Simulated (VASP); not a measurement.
# BaO: input slips in a band-gap run and what they do

Aim: see how common mistakes in a band-structure run show up, on BaO. The starting structure is a cell with measured lattice constants from the literature and the atomic positions of a computed structure of the Materials Project. Cell and atoms stay as given unless a step says otherwise.

Main program and level: VASP 6.6.1; Kohn-Sham DFT with plane waves and PAW; LDA.

**1. Starting point**

Symmetry: Fm-3m, No. 225, cubic system. The conventional cell has a = 5.539 Å, b = 5.539 Å, c = 5.539 Å, α = 90.00°, β = 90.00°, γ = 90.00°. Ba has 6 O at 2.77 Å nearest. Nearest to O lie 6 Ba at 2.77 Å. Farther neighbours and most contacts between anions are not listed.

**2. Reference bands**

Input file INCAR:

```
SYSTEM = BaO
PREC = Accurate
ENCUT = 460
EDIFF = 1E-06
NELM = 100
ISMEAR = 0
SIGMA = 0.03
LREAL = .FALSE.
ALGO = Normal
GGA = CA
NBANDS = 20
LORBIT = 11
LWAVE = .FALSE.
LCHARG = .FALSE.
KPAR = 4
LASPH = .TRUE.
```

Input file POSCAR:

```
BaO
1.0
    0.0000000000      2.7695000000      2.7695000000
    2.7695000000      0.0000000000      2.7695000000
    2.7695000000      2.7695000000      0.0000000000
Ba O
1 1
Direct
    0.0000000000      0.0000000000      0.0000000000
    0.5000000000      0.5000000000      0.5000000000
```

Input file KPOINTS:

```
Automatic mesh
0
Gamma
6 6 6
0 0 0
```

Input file KPOINTS_OPT:

```
Line mode
10
Line-mode
Reciprocal
  0.00000000   0.00000000   0.00000000 GAMMA
  0.50000000   0.00000000   0.50000000 X

  0.50000000   0.00000000   0.50000000 X
  0.50000000   0.25000000   0.75000000 W

  0.50000000   0.25000000   0.75000000 W
  0.37500000   0.37500000   0.75000000 K

  0.37500000   0.37500000   0.75000000 K
  0.00000000   0.00000000   0.00000000 GAMMA

  0.00000000   0.00000000   0.00000000 GAMMA
  0.50000000   0.50000000   0.50000000 L

  0.50000000   0.50000000   0.50000000 L
  0.62500000   0.25000000   0.62500000 U

  0.62500000   0.25000000   0.62500000 U
  0.50000000   0.25000000   0.75000000 W

  0.50000000   0.25000000   0.75000000 W
  0.50000000   0.50000000   0.50000000 L

  0.50000000   0.50000000   0.50000000 L
  0.37500000   0.37500000   0.75000000 K

  0.62500000   0.25000000   0.62500000 U
  0.50000000   0.00000000   0.50000000 X
```

Potentials, in the order of the species: Ba_sv and O (LDA family, release 64).

Command:

```bash
$ mpirun -np 4 vasp_std
```

Output:

```text
[banner, memory and clock lines left out]
running    4 mpi-ranks, on    1 nodes
 distrk:  each k-point on    1 cores,    4 groups
 distr:  one band on    1 cores,    1 groups

 POSCAR found type information on POSCAR BaO
 POSCAR found :  2 types and       2 ions
 LDA part: xc-table for (Slater(with rela. corr.)+CA(PZ))
 , standard interpolation
 POSCAR, INCAR and KPOINTS ok, starting setup
 FFT: planning ... GRIDC
 FFT: planning ... GRID_SOFT
 FFT: planning ... GRID
 WAVECAR not read
 entering main loop
       N       E                     dE             d eps       ncg     rms          rms(c)
DAV:   1     0.658620944096E+02    0.65862E+02   -0.70082E+03   640   0.680E+02
DAV:   2    -0.122061438557E+02   -0.78068E+02   -0.72628E+02   840   0.168E+02
DAV:   3    -0.156376827334E+02   -0.34315E+01   -0.33975E+01   848   0.296E+01
DAV:   4    -0.156673472692E+02   -0.29665E-01   -0.29658E-01   752   0.270E+00
DAV:   5    -0.156677731115E+02   -0.42584E-03   -0.42584E-03   776   0.274E-01    0.935E+00
DAV:   6    -0.134451232209E+02    0.22226E+01   -0.45063E+00   696   0.160E+01    0.631E+00
DAV:   7    -0.131696564816E+02    0.27547E+00   -0.39891E-01   744   0.450E+00    0.229E+00
DAV:   8    -0.131061183664E+02    0.63538E-01   -0.12711E-01   784   0.253E+00    0.495E-01
DAV:   9    -0.131034988264E+02    0.26195E-02   -0.63212E-03   788   0.620E-01    0.192E-01
DAV:  10    -0.131035204400E+02   -0.21614E-04   -0.12168E-03   704   0.225E-01    0.890E-02
DAV:  11    -0.131034786491E+02    0.41791E-04   -0.22832E-04   732   0.102E-01    0.300E-02
DAV:  12    -0.131034717186E+02    0.69305E-05   -0.13991E-05   740   0.238E-02    0.738E-03
DAV:  13    -0.131034707068E+02    0.10118E-05   -0.15339E-06   736   0.922E-03    0.132E-03
DAV:  14    -0.131034707459E+02   -0.39146E-07   -0.14714E-07   392   0.270E-03
   1 F= -.13103471E+02 E0= -.13103471E+02  d E =-.256576E-11
 Start KPOINTS_OPT (optional k-point list driver)
k-point batch [1-16\100]
       N       E                     dE             ncg
DAV:   1    -0.801683032133E+03   -0.67680E+04      640
DAV:   2    -0.193060491589E+04   -0.11289E+04      828
DAV:   3    -0.197588183204E+04   -0.45277E+02      824
DAV:   4    -0.197638980037E+04   -0.50797E+00      784
DAV:   5    -0.197639701864E+04   -0.72183E-02      776
DAV:   6    -0.197639715423E+04   -0.13559E-03      808
DAV:   7    -0.197639715730E+04   -0.30687E-05      728
DAV:   8    -0.197639715739E+04   -0.85075E-07      500
[...]
k-point batch [97-100\100]
       N       E                     dE             ncg
DAV:   1     0.650614617483E+04   -0.26910E+04      160
DAV:   2     0.623025486777E+04   -0.27589E+03      188
DAV:   3     0.621806823850E+04   -0.12187E+02      216
DAV:   4     0.621798601666E+04   -0.82222E-01      204
DAV:   5     0.621798532011E+04   -0.69654E-03      200
DAV:   6     0.621798531191E+04   -0.82062E-05      200
DAV:   7     0.621798531181E+04   -0.10304E-06      168
```

Elapsed: 10 s, on 4 MPI ranks of Intel Xeon 6975P-C (Granite Rapids), shared host; peak memory 0.57 GiB.

Lines that name or quote the potential files are left out of all logs, and their timing lines are given in words.

OUTCAR, selected parts (step 2):

```text
ion  position               nearest neighbor table
   1  0.000  0.000  0.000-   2 2.77   2 2.77   2 2.77   2 2.77   2 2.77   2 2.77
   2  0.500  0.500  0.500-   1 2.77   1 2.77   1 2.77   1 2.77   1 2.77   1 2.77

  LATTYP: Found a face centered cubic cell.
 ALAT       =     5.5390000000

 Subroutine GETGRP returns: Found 48 space group operations
 (whereof 48 operations were pure point group operations)

The static configuration has the point symmetry O_h .

 Found     16 irreducible k-points:

   k-points           NKPTS =     16   k-points in BZ     NKDIM =     16   number of bands    NBANDS=     20

   dimension x,y,z NGX =    28 NGY =   28 NGZ =   28
   dimension x,y,z NGXF=    56 NGYF=   56 NGZF=   56

   ENCUT  =  460.0 eV  33.81 Ry    5.81 a.u.   6.85  6.85  6.85*2*pi/ulx,y,z

   NELECT =      16.0000    total number of electrons

 k-points in reciprocal lattice and weights: Automatic mesh
   0.00000000  0.00000000  0.00000000       0.005
   0.16666667  0.00000000  0.00000000       0.037
   0.33333333  0.00000000  0.00000000       0.037
   0.50000000  0.00000000  0.00000000       0.019
   0.16666667  0.16666667  0.00000000       0.028
   0.33333333  0.16666667  0.00000000       0.111
   0.50000000  0.16666667  0.00000000       0.111
  -0.33333333  0.16666667  0.00000000       0.111
  -0.16666667  0.16666667  0.00000000       0.056
[...]
-0.33333333  0.33333333  0.16666667       0.111
  -0.33333333  0.50000000  0.16666667       0.056

 average (electrostatic) potential at core
       1 -35.2372       2 -72.0477

 E-fermi :   1.6605

 k-point     1 :       0.0000    0.0000    0.0000
  band No.  band energies     occupation
    ...
      4      -8.7264      2.00000
      5      -8.7264      2.00000
      6       1.1693      2.00000
      7       1.1693      2.00000
      8       1.1693      2.00000
      9       4.8596      0.00000
     10       6.1362      0.00000
     11       6.1362      0.00000
     12       6.1362      0.00000
     13       8.4507      0.00000
    ...

 k-point     2 :       0.1667    0.0000    0.0000
  band No.  band energies     occupation
    ...
      4      -8.7586      2.00000
      5      -8.7586      2.00000
      6       0.6027      2.00000
      7       0.8311      2.00000
      8       0.8311      2.00000
      9       5.7993      0.00000
     10       6.1138      0.00000
     11       6.6500      0.00000
     12       6.6500      0.00000
     13       9.1391      0.00000
    ...

 k-point     3 :       0.3333    0.0000    0.0000
  band No.  band energies     occupation
    ...
      4      -8.8207      2.00000
      5      -8.8207      2.00000
      6      -0.2124      2.00000
      7       0.2628      2.00000
      8       0.2628      2.00000
      9       6.0509      0.00000
     10       7.8900      0.00000
     11       7.8900      0.00000
     12       8.2461      0.00000
     13      10.6815      0.00000
    ...

  Total       -0.7669393     -0.7669393     -0.7669393      0.0000000      0.0000000      0.0000000
  in kB      -28.9226097    -28.9226097    -28.9226097      0.0000000      0.0000000      0.0000000
  external PRESSURE =     -28.9226097 kB  Pullay stress =       0.0000000 kB

  energy-cutoff  :      460.00
  volume of cell :       42.48
      direct lattice vectors                 reciprocal lattice vectors
     0.000000000  2.769500000  2.769500000    -0.180538003  0.180538003  0.180538003
     2.769500000  0.000000000  2.769500000     0.180538003 -0.180538003  0.180538003
     2.769500000  2.769500000  0.000000000     0.180538003  0.180538003 -0.180538003

 POSITION                                       TOTAL-FORCE (eV/Angst)
 -----------------------------------------------------------------------------------
      0.00000      0.00000      0.00000        -0.000000      0.000000      0.000000
      2.76950      2.76950      2.76950         0.000000     -0.000000     -0.000000
 -----------------------------------------------------------------------------------
    total drift:                                0.000000      0.000000      0.000000

  FREE ENERGIE OF THE ION-ELECTRON SYSTEM (eV)
  ---------------------------------------------------
  free  energy   TOTEN  =       -13.1034707459 eV

  energy  without entropy=      -13.1034707459  energy(sigma->0) =      -13.10347075

 total charge
# of ion       s       p       d       tot
------------------------------------------
    1        2.016   5.611   0.343   7.970
    2        1.555   3.359   0.000   4.915
--------------------------------------------------
tot          3.571   8.970   0.343  12.884

[... 3 further parts left out ...]
```

At this level the cell is under a tension of 2.9 GPa, so at these settings it is away from equilibrium.

The reference gap is 1.826 eV.

**3. Bands with a wide metal-type smearing**

A slip made on purpose: a wide metal-type smearing. Against step 2 the input has ISMEAR = 1 and SIGMA = 1 (also changed: NELM).

Edit INCAR of step 2 so:

```diff
@@ -4,5 +4,5 @@
 EDIFF = 1E-06
-NELM = 100
-ISMEAR = 0
-SIGMA = 0.03
+NELM = 60
+ISMEAR = 1
+SIGMA = 1
 LREAL = .FALSE.
```

POSCAR is that of step 2.

KPOINTS is that of step 2.

KPOINTS_OPT is that of step 2.

Command:

```bash
$ mpirun -np 4 vasp_std
```

Output:

```text
[... set-up lines as in an earlier step ...]
 entering main loop
       N       E                     dE             d eps       ncg     rms          rms(c)
DAV:   1     0.658540189658E+02    0.65854E+02   -0.70082E+03   640   0.680E+02
DAV:   2    -0.121171757066E+02   -0.77971E+02   -0.72578E+02   840   0.168E+02
DAV:   3    -0.155334262443E+02   -0.34163E+01   -0.33718E+01   848   0.295E+01
DAV:   4    -0.155631562100E+02   -0.29730E-01   -0.29724E-01   752   0.271E+00
[...]
DAV:  11    -0.130086522178E+02    0.41084E-04   -0.22920E-04   716   0.104E-01    0.297E-02
DAV:  12    -0.130086456321E+02    0.65857E-05   -0.13017E-05   760   0.232E-02    0.598E-03
DAV:  13    -0.130086449962E+02    0.63592E-06   -0.11149E-06   688   0.794E-03
   1 F= -.13008645E+02 E0= -.13068192E+02  d E =0.178642E+00
 Start KPOINTS_OPT (optional k-point list driver)
k-point batch [1-16\100]
       N       E                     dE             ncg
DAV:   1    -0.803339320775E+03   -0.67696E+04      640
DAV:   2    -0.193269713506E+04   -0.11294E+04      828
DAV:   3    -0.197798877381E+04   -0.45292E+02      824
DAV:   4    -0.197849712606E+04   -0.50835E+00      784
DAV:   5    -0.197850434690E+04   -0.72208E-02      776
DAV:   6    -0.197850448253E+04   -0.13563E-03      808
DAV:   7    -0.197850448560E+04   -0.30716E-05      728
DAV:   8    -0.197850448569E+04   -0.85315E-07      500
[...]
k-point batch [97-100\100]
       N       E                     dE             ncg
DAV:   1     0.650574457422E+04   -0.26914E+04      160
DAV:   2     0.622973049094E+04   -0.27601E+03      188
DAV:   3     0.621754031572E+04   -0.12190E+02      216
DAV:   4     0.621745804880E+04   -0.82267E-01      204
DAV:   5     0.621745735201E+04   -0.69679E-03      200
DAV:   6     0.621745734380E+04   -0.82062E-05      200
DAV:   7     0.621745734370E+04   -0.10327E-06      168
```

It took 9.6 s on 4 MPI ranks; peak memory 0.56 GiB; 36 s of CPU time.

Parts of OUTCAR (step 3):

```text
  Total       -0.9658987     -0.9658987     -0.9658987      0.0000000     -0.0000000      0.0000000
  in kB      -36.4257135    -36.4257135    -36.4257135      0.0000000     -0.0000000      0.0000000
  external PRESSURE =     -36.4257135 kB  Pullay stress =       0.0000000 kB

 POSITION                                       TOTAL-FORCE (eV/Angst)
 -----------------------------------------------------------------------------------
      0.00000      0.00000      0.00000         0.000000      0.000000      0.000000
      2.76950      2.76950      2.76950        -0.000000     -0.000000     -0.000000
 -----------------------------------------------------------------------------------
    total drift:                                0.000000      0.000000      0.000000

  FREE ENERGIE OF THE ION-ELECTRON SYSTEM (eV)
  ---------------------------------------------------
  free  energy   TOTEN  =       -13.0086449962 eV

  energy  without entropy=      -13.1872868910  energy(sigma->0) =      -13.06819229

[... 2 parts as in an earlier step ...]

[... 1 further part left out ...]
[key lines of the parts left out:]
E-fermi :   1.8361
```

With a wide metal-type smearing the gap is 1.834 eV, +0.008 eV from the reference.

**4. Bands with too few electronic steps**

A slip made on purpose: too few electronic steps. Against step 2 the input has NELM = 4.

Edit INCAR of step 3 so:

```diff
@@ -4,5 +4,5 @@
 EDIFF = 1E-06
-NELM = 60
-ISMEAR = 1
-SIGMA = 1
+NELM = 4
+ISMEAR = 0
+SIGMA = 0.03
 LREAL = .FALSE.
```

POSCAR is that of step 3.

KPOINTS is that of step 3.

KPOINTS_OPT is that of step 3.

Command:

```bash
$ mpirun -np 4 vasp_std
```

Output:

```text
[... set-up lines as in an earlier step ...]
 entering main loop
       N       E                     dE             d eps       ncg     rms          rms(c)
[... 4 cycles as in an earlier step ...]
 -----------------------------------------------------------------------------
|                                                                             |
|           W    W    AA    RRRRR   N    N  II  N    N   GGGG   !!!           |
|           W    W   A  A   R    R  NN   N  II  NN   N  G    G  !!!           |
|           W    W  A    A  R    R  N N  N  II  N N  N  G       !!!           |
|           W WW W  AAAAAA  RRRRR   N  N N  II  N  N N  G  GGG   !            |
|           WW  WW  A    A  R   R   N   NN  II  N   NN  G    G                |
|           W    W  A    A  R    R  N    N  II  N    N   GGGG   !!!           |
|                                                                             |
|     The electronic self-consistency was not achieved in the given           |
|     number of steps (NELM). The forces and other quantities evaluated       |
|     might not be reliable so examine the results carefully. If you find     |
|     spurious results, we suggest increasing NELM, if you were close to      |
|     convergence or switching to a different ALGO or adjusting the           |
|     density mixing parameters otherwise.                                    |
|                                                                             |
 -----------------------------------------------------------------------------

   1 F= -.15667347E+02 E0= -.15667347E+02  d E =-.457775E-19
 Start KPOINTS_OPT (optional k-point list driver)
k-point batch [1-16\100]
       N       E                     dE             ncg
DAV:   1    -0.770958921825E+03   -0.67373E+04      640
DAV:   2    -0.187804437077E+04   -0.11071E+04      828
DAV:   3    -0.192240814794E+04   -0.44364E+02      832
DAV:   4    -0.192290272264E+04   -0.49457E+00      800
[...]
k-point batch [97-100\100]
       N       E                     dE             ncg
DAV:   1     0.651285822464E+04   -0.26842E+04      160
DAV:   2     0.624327637863E+04   -0.26958E+03      192
DAV:   3     0.623176157917E+04   -0.11515E+02      220
DAV:   4     0.623168737680E+04   -0.74202E-01      200
```

It took 5.2 s on 4 MPI ranks; peak memory 0.56 GiB.

OUTCAR, selected parts (step 4):

```text
  Total       23.8660872     23.8660872     23.8660872      0.0000000      0.0000000      0.0000000
  in kB      900.0314850    900.0314850    900.0314850      0.0000000      0.0000000      0.0000000
  external PRESSURE =     900.0314850 kB  Pullay stress =       0.0000000 kB

 POSITION                                       TOTAL-FORCE (eV/Angst)
 -----------------------------------------------------------------------------------
      0.00000      0.00000      0.00000         0.000000      0.000000      0.000000
      2.76950      2.76950      2.76950         0.000000      0.000000     -0.000000
 -----------------------------------------------------------------------------------
    total drift:                                0.000000      0.000000      0.000000

  FREE ENERGIE OF THE ION-ELECTRON SYSTEM (eV)
  ---------------------------------------------------
  free  energy   TOTEN  =       -15.6673472692 eV

  energy  without entropy=      -15.6673472692  energy(sigma->0) =      -15.66734727

[... 2 parts as in an earlier step ...]

[... 1 further part left out ...]
[key lines of the parts left out:]
E-fermi :  -1.3310
```

The electronic loop didn't reach EDIFF within its 4 cycles (NELM).

(Part 1 of 2 ends here.)

[Lines on the potential files, build, host, timing and source positions are cut from VASP's logs without a mark.]

[Logs are printed without paths, hosts, clocks, repeated set-up lines and the standing remarks that a program may print on its own settings, such as how far it seeks lower states.]

[Hosts, paths, dates, database ids (printed as entryN), source tags and the programs' standing remarks are cut or masked in the printed files.]
